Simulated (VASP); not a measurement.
# K3Li (P1) in VASP: single point with PBEsol

Aim: the single point of K3Li with PBEsol.

Program: VASP 6.6.1. These are calculated values, not measurements. Logs are shortened: lines on timing, memory, paths and dates and some standing lists are left out, and cuts for length are marked.

## 1. The cell of the first run

The typed cell holds 4 atoms: a = 6.179 Å, b = 6.234 Å, c = 6.143 Å, α = 89.66°, β = 89.39°, γ = 92.29°.

## 2. Single point, PBEsol (atoms moved at random and the cell strained at random)

INCAR

```
SYSTEM = K3Li
ALGO = Fast
EDIFF = 1E-6
ENCUT = 520
GGA = PS
ISIF = 2
ISMEAR = 0
LASPH = .TRUE.
LCHARG = .FALSE.
LREAL = .FALSE.
LWAVE = .FALSE.
NBANDS = 23
NELM = 80
PREC = Accurate
SIGMA = 0.1
```

KPOINTS

```
k-points
0
G
  6 6 6
  0 0 0
```

POSCAR

```
K3Li
1.0
    6.1774042181     -0.1241426372      0.0328462755
   -0.1241426372      6.2326836130      0.0185234259
    0.0328462755      0.0185234259      6.1426994524
K Li
3 1
Direct
    0.0076434926      0.5073652735      0.4989486977
    0.4942017787     -0.0025421676      0.4995703852
    0.4982554220      0.5114771913      0.0106229923
    0.0028696041      0.0136817342      0.0041773017
```

Potentials or basis: VASP PAW PBE potentials, release 64 (K_sv, Li_sv).

On the command line:

```console
$ cat potpaw_PBE.64/K_sv/POTCAR potpaw_PBE.64/Li_sv/POTCAR > POTCAR
$ mpirun -np 1 vasp_std > vasp.out
```

OUTCAR:

```text
SYSTEM = K3Li
   EDIFF = 1E-6
   ENCUT = 520
   GGA = PS
   ISIF = 2
   ISMEAR = 0
   LASPH = .TRUE.
   LREAL = .FALSE.
   NELM = 80
   PREC = Accurate

 ion  position               nearest neighbor table
   1  0.008  0.507  0.499-
   2  0.494  0.997  0.500-
   3  0.498  0.511  0.011-
   4  0.003  0.014  0.004-

  LATTYP: Found a triclinic cell.
 ALAT       =     6.2339473475
 B/A-ratio  =     1.3795328767
 C/A-ratio  =     1.7440521412
 COS(alpha) =     0.0006177404
 COS(beta)  =     0.5927769353
 COS(gamma) =     0.6961576587

  Lattice vectors:

 A1 = (  -0.1241426372,   6.2326836130,   0.0185234259)
 A2 = (   6.0532615809,   6.1085409758,   0.0513697014)
 A3 = (  -6.3343931308,   6.3383028243,  -6.1570223020)

Analysis of symmetry for initial positions (statically):
=====================================================================
 Subroutine PRICEL returns:
 Original cell was already a primitive cell.

 Routine SETGRP: Setting up the symmetry group for a
 triclinic supercell.

 Subroutine GETGRP returns: Found  1 space group operations
 (whereof  1 operations were pure point group operations)
 out of a pool of  2 trial point group operations.

The static configuration has the point symmetry C_1 .

Analysis of symmetry for dynamics (positions and initial velocities):
=====================================================================
 Subroutine PRICEL returns:
 Original cell was already a primitive cell.

 Routine SETGRP: Setting up the symmetry group for a
 triclinic supercell.

 Subroutine GETGRP returns: Found  1 space group operations
 (whereof  1 operations were pure point group operations)
 out of a pool of  2 trial point group operations.

The dynamic configuration has the point symmetry C_1 .

 Subroutine INISYM returns: Found  1 space group operations
 (whereof  1 operations are pure point group operations),
 and found     1 'primitive' translations

----------------------------------------------------------------------------------------

                                     Primitive cell

  volume of cell :     236.4014

  direct lattice vectors                    reciprocal lattice vectors
     6.177404218 -0.124142637  0.032846276     0.161949826  0.003228320 -0.000875714
    -0.124142637  6.232683613  0.018523426     0.003228320  0.160510323 -0.000501284
     0.032846276  0.018523426  6.142699452    -0.000875714 -0.000501284  0.162801071

  length of vectors
     6.178738799  6.233947348  6.142815198     0.161984366  0.160543567  0.162804198

  position of ions in fractional coordinates (direct lattice)
     0.007643493  0.507365273  0.498948698
     0.494201779  0.997457832  0.499570385
     0.498255422  0.511477191  0.010622992
     0.002869604  0.013681734  0.004177302

  ion indices of the primitive-cell ions
   primitive index   ion index
                 1           1
                 2           2
                 3           3
                 4           4

----------------------------------------------------------------------------------------

 KPOINTS: k-points

Automatic generation of k-mesh.
 Grid dimensions read from file:
 generate k-points for:    6    6    6

 Generating k-lattice:

  Cartesian coordinates                     Fractional coordinates (reciprocal lattice)
     0.026991638  0.000538053 -0.000145952     0.166666667  0.000000000  0.000000000
     0.000538053  0.026751720 -0.000083547     0.000000000  0.166666667 -0.000000000
    -0.000145952 -0.000083547  0.027133512    -0.000000000 -0.000000000  0.166666667

  Length of vectors
     0.026997394  0.026757261  0.027134033

  Shift w.r.t. Gamma in fractional coordinates (k-lattice)
     0.000000000  0.000000000  0.000000000

 Subroutine IBZKPT returns following result:
 ===========================================

 Found    112 irreducible k-points:

 Following reciprocal coordinates:
            Coordinates               Weight
  0.000000  0.000000  0.000000      1.000000
  0.166667 -0.000000  0.000000      2.000000
  0.333333 -0.000000  0.000000      2.000000
  0.500000 -0.000000  0.000000      1.000000
  0.000000  0.166667  0.000000      2.000000
  0.166667  0.166667  0.000000      2.000000
[... 16 lines left out ...]
  0.333333 -0.000000  0.166667      2.000000
  0.500000 -0.000000  0.166667      2.000000
 [... further k-points ...]
   k-points           NKPTS =    112   k-points in BZ     NKDIM =    112   number of bands    NBANDS=     23
   number of dos      NEDOS =    301   number of ions     NIONS =      4
   total plane-waves  NPLWV = 110592
   dimension x,y,z NGX =    48 NGY =   48 NGZ =   48
   dimension x,y,z NGXF=    96 NGYF=   96 NGZF=   96
   ions per type =               3   1
   NGX,Y,Z   is equivalent  to a cutoff of  12.91, 12.80, 12.99 a.u.
   NGXF,Y,Z  is equivalent  to a cutoff of  25.83, 25.60, 25.98 a.u.
 SYSTEM =  K3Li
   PREC   = accura    normal or accurate (medium, high low for compatibility)
   ISTART =      0    job   : 0-new  1-cont  2-samecut
   ICHARG =      2    charge: 1-file 2-atom 10-const
   ISPIN  =      1    spin polarized calculation?
   LNONCOLLINEAR =      F non collinear calculations
   LSORBIT =      F    spin-orbit coupling
   LASPH  =      T    aspherical Exc in radial PAW
   ENCUT  =  520.0 eV  38.22 Ry    6.18 a.u.  11.49 11.59 11.42*2*pi/ulx,y,z
   NELM   =     80;   NELMIN=  2; NELMDL= -5     # of ELM steps
   EDIFF  = 0.1E-05   stopping-criterion for ELM
   LREAL  =      F    real-space projection
   EDIFFG = 0.1E-04   stopping-criterion for IOM
   NSW    =      0    number of steps for IOM
   IBRION =     -1    ionic relax: 0-MD 1-quasi-New 2-CG
   NFREE  =      0    steps in history (QN), initial steepest desc. (CG)
   ISIF   =      2    stress and relaxation
   ISYM   =      2    0-nonsym 1-usesym 2-fastsym
   POTIM  = 0.5000    time-step for ionic-motion
   TEBEG  =    0.0;   TEEND  =   0.0 temperature during run
   PSTRESS=    0.0 pullay stress
   NELECT =      30.0000    total number of electrons
   NUPDOWN=      -1.0000    fix difference up-down
   EMIN   =  10.00;   EMAX   =-10.00  energy-range for DOS
   EFERMI =   0.00;   METHOD = LEGACY
   ISMEAR =     0;   SIGMA  =   0.10  broadening in eV -4-tet -1-fermi 0-gaus
   EFERMI_NEDOS =   21; number of points for ismear=-14 and -15
   IALGO  =     68    algorithm
   IMIX   =      4    mixing-type and parameters
     AMIX     =   0.40;   BMIX     =  1.00
     AMIX_MAG =   1.60;   BMIX_MAG =  1.00
  volume/ion in A,a.u.               =      59.10       398.83
  Fermi-wavevector in a.u.,A,eV,Ry     =   0.822682  1.554643  9.208497  0.676805
  Thomas-Fermi vector in A             =   1.934060
   LORBIT       =      0    0 simple, 1 ext, 2 COOP (PROOUT), +10 PAW based schemes
   GGA     = PS    functional components
   LHFCALC =     F    Hartree Fock is set to
   AEXX    =    0.0000 exact exchange contribution
   IVDW    =     0    specifies the selected vdW correction
   LEPSILON=     F    determine dielectric tensor
   LRPA    =     F    only Hartree local field effects (RPA)
 non-spin polarized calculation
 RMM-DIIS sequential band-by-band and
 Gauss-broadening in eV      SIGMA  =   0.10
  energy-cutoff  :      520.00
  volume of cell :      236.40
 maximum number of plane-waves:      6393
 NGX is ok and might be reduce to    48
   NGX = 23   NGY = 23   NGZ = 23

 number of electron      30.0000003 magnetization

 Free energy of the ion-electron system (eV)
  ---------------------------------------------------
  ext. energy  EPLUGINS =         0.00000000
  ---------------------------------------------------
  free energy    TOTEN  =        -4.94759045 eV

  energy without entropy =       -4.93429102  energy(sigma->0) =       -4.94094073

 E-fermi :  -0.1138     XC(G=0):  -5.9216

 val. band max:       -0.1167771289   @ k =   0.1667   0.3333   0.3333
 cond. band min:      -0.1055170599   @ k =   0.3333   0.1667   0.3333
 fundamental gap:      0.0112600690
 Fermi energy:        -0.1137592154

 k-point     1 :       0.0000    0.0000    0.0000
  band No.  band energies     occupation
      1     -47.4225      2.00000
      2     -31.9596      2.00000
      3     -31.9500      2.00000
      4     -31.9435      2.00000
      5     -15.5705      2.00000
      6     -15.5607      2.00000
[... 15 lines left out ...]
     22       2.6978      0.00000
     23       2.7580      0.00000

 k-point     2 :       0.1667   -0.0000    0.0000
  band No.  band energies     occupation
      1     -47.4225      2.00000
      2     -31.9590      2.00000
      3     -31.9504      2.00000
      4     -31.9437      2.00000
      5     -15.5652      2.00000
      6     -15.5573      2.00000
[... 15 lines left out ...]
     22       2.6271      0.00000
     23       2.7920      0.00000

 k-point     3 :       0.3333   -0.0000    0.0000
  band No.  band energies     occupation
      1     -47.4225      2.00000
      2     -31.9575      2.00000
      3     -31.9515      2.00000
      4     -31.9440      2.00000
      5     -15.5529      2.00000
      6     -15.5491      2.00000
[... 15 lines left out ...]
     22       2.9865      0.00000
     23       3.2517      0.00000

 k-point     4 :       0.5000   -0.0000    0.0000
  band No.  band energies     occupation
      1     -47.4225      2.00000
      2     -31.9564      2.00000
      3     -31.9525      2.00000
      4     -31.9441      2.00000
      5     -15.5461      2.00000
      6     -15.5435      2.00000
[... 15 lines left out ...]
     22       2.9401      0.00000
     23       3.1375      0.00000

 k-point     5 :       0.0000    0.1667    0.0000
  band No.  band energies     occupation
      1     -47.4225      2.00000
      2     -31.9592      2.00000
      3     -31.9499      2.00000
      4     -31.9439      2.00000
      5     -15.5662      2.00000
      6     -15.5573      2.00000
[... 434 lines left out ...]
 k-point    22 :       0.1667   -0.0000    0.1667
  band No.  band energies     occupation
      1     -47.4225      2.00000
      2     -31.9584      2.00000
      3     -31.9508      2.00000
      4     -31.9438      2.00000
      5     -15.5680      2.00000
      6     -15.5521      2.00000
[... 15 lines left out ...]
     22       2.5639      0.00000
     23       2.7517      0.00000

 k-point    23 :       0.3333   -0.0000    0.1667
  band No.  band energies     occupation
      1     -47.4225      2.00000
      2     -31.9571      2.00000
      3     -31.9517      2.00000
      4     -31.9442      2.00000
      5     -15.5633      2.00000
      6     -15.5434      2.00000
[... 15 lines left out ...]
     22       2.9085      0.00000
     23       3.2248      0.00000

 k-point    24 :       0.5000   -0.0000    0.1667
  band No.  band energies     occupation
      1     -47.4225      2.00000
      2     -31.9561      2.00000
      3     -31.9525      2.00000
      4     -31.9444      2.00000
      5     -15.5574      2.00000
      6     -15.5378      2.00000
[... 15 lines left out ...]
     22       3.0679      0.00000
     23       3.4293      0.00000

 [... further k-points ...]

------------------------ aborting loop because EDIFF is reached ----------------------------------------

  FORCE on cell =-STRESS in cart. coord.  units (eV):
  Direction    XX          YY          ZZ          XY          YZ          ZX
  --------------------------------------------------------------------------------------
  -------------------------------------------------------------------------------------
  Total       -0.2309066     -0.2695568     -0.2069784      0.2055817     -0.0167399     -0.0550239
  in kB       -1.5649372     -1.8268836     -1.4027675      1.3933012     -0.1134520     -0.3729171
  external PRESSURE =      -1.5981961 kB  Pullay stress =       0.0000000 kB

 VOLUME and BASIS-vectors are now :
 -----------------------------------------------------------------------------
  energy-cutoff  :      520.00
  volume of cell :      236.40
      direct lattice vectors                 reciprocal lattice vectors
     6.177404218 -0.124142637  0.032846276     0.161949826  0.003228320 -0.000875714
    -0.124142637  6.232683613  0.018523426     0.003228320  0.160510323 -0.000501284
     0.032846276  0.018523426  6.142699452    -0.000875714 -0.000501284  0.162801071

 POSITION                                       TOTAL-FORCE (eV/Angst)
 -----------------------------------------------------------------------------------
      0.00062      3.17054      3.07454        -0.060157     -0.024328      0.031708
      2.94547      6.16474      3.10342         0.037532      0.066063      0.028221
      3.01478      3.12622      0.09109         0.030524     -0.029095     -0.055472
      0.01617      0.08500      0.02601        -0.007898     -0.012641     -0.004457
 -----------------------------------------------------------------------------------
    total drift:                               -0.000213      0.000038     -0.000204

  FREE ENERGIE OF THE ION-ELECTRON SYSTEM (eV)
  ---------------------------------------------------
  free  energy   TOTEN  =        -4.9475904454 eV

  energy  without entropy=       -4.9342910178  energy(sigma->0) =       -4.94094073
```

Run time: 34 min. Hardware: 1 thread of Intel Xeon Platinum 8259CL at 2.50GHz (Skylake/Cascade Lake), shared host; peak memory 0.66 GiB.

What came out:

| Item | Value |
| --- | --- |
| Free energy | -4.9476 eV |
| Largest force | 0.081 eV/Å |
| Band gap on the k mesh | zero (bands 15 and 16 overlap by 0.98 eV) |

Forces in eV/Å, atoms in the order of the input:
```
K   -0.060 -0.024  0.032
K    0.038  0.066  0.028
K    0.031 -0.029 -0.055
Li  -0.008 -0.013 -0.004
```

Levels at points of the mesh, in eV from the Fermi level:
| k point | band 13 | band 14 | band 15 | band 16 | band 17 | band 18 |
| --- | --- | --- | --- | --- | --- | --- |
| (0.00, 0.00, 0.00) | -15.34 | -2.34 | 0.64 | 1.34 | 1.41 | 1.44 |
| (0.50, 0.00, 0.00) | -15.35 | -1.32 | -1.27 | 1.28 | 1.49 | 1.55 |
| (0.00, 0.50, 0.00) | -15.35 | -1.33 | -1.30 | 1.29 | 1.53 | 1.55 |
| (0.50, 0.50, 0.00) | -15.33 | -0.55 | -0.43 | -0.30 | -0.13 | 1.75 |
| (0.00, 0.00, 0.50) | -15.35 | -1.31 | -1.26 | 1.30 | 1.48 | 1.53 |
| (0.50, 0.00, 0.50) | -15.34 | -0.52 | -0.36 | -0.32 | -0.12 | 1.68 |
| (0.00, 0.50, 0.50) | -15.33 | -0.53 | -0.37 | -0.35 | -0.14 | 1.72 |
| (0.50, 0.50, 0.50) | -15.33 | -0.11 | 0.45 | 0.48 | 0.56 | 0.67 |

Caveat: the cell differs from its parent crystal (atoms moved at random and the cell strained at random); the cutoff is under 1.25 times the usual one of these potentials, so pressure, stress and relaxed cells hold a basis-set (Pulay) error; the PAW data sets were made with another functional, which shifts forces and pressure a little.
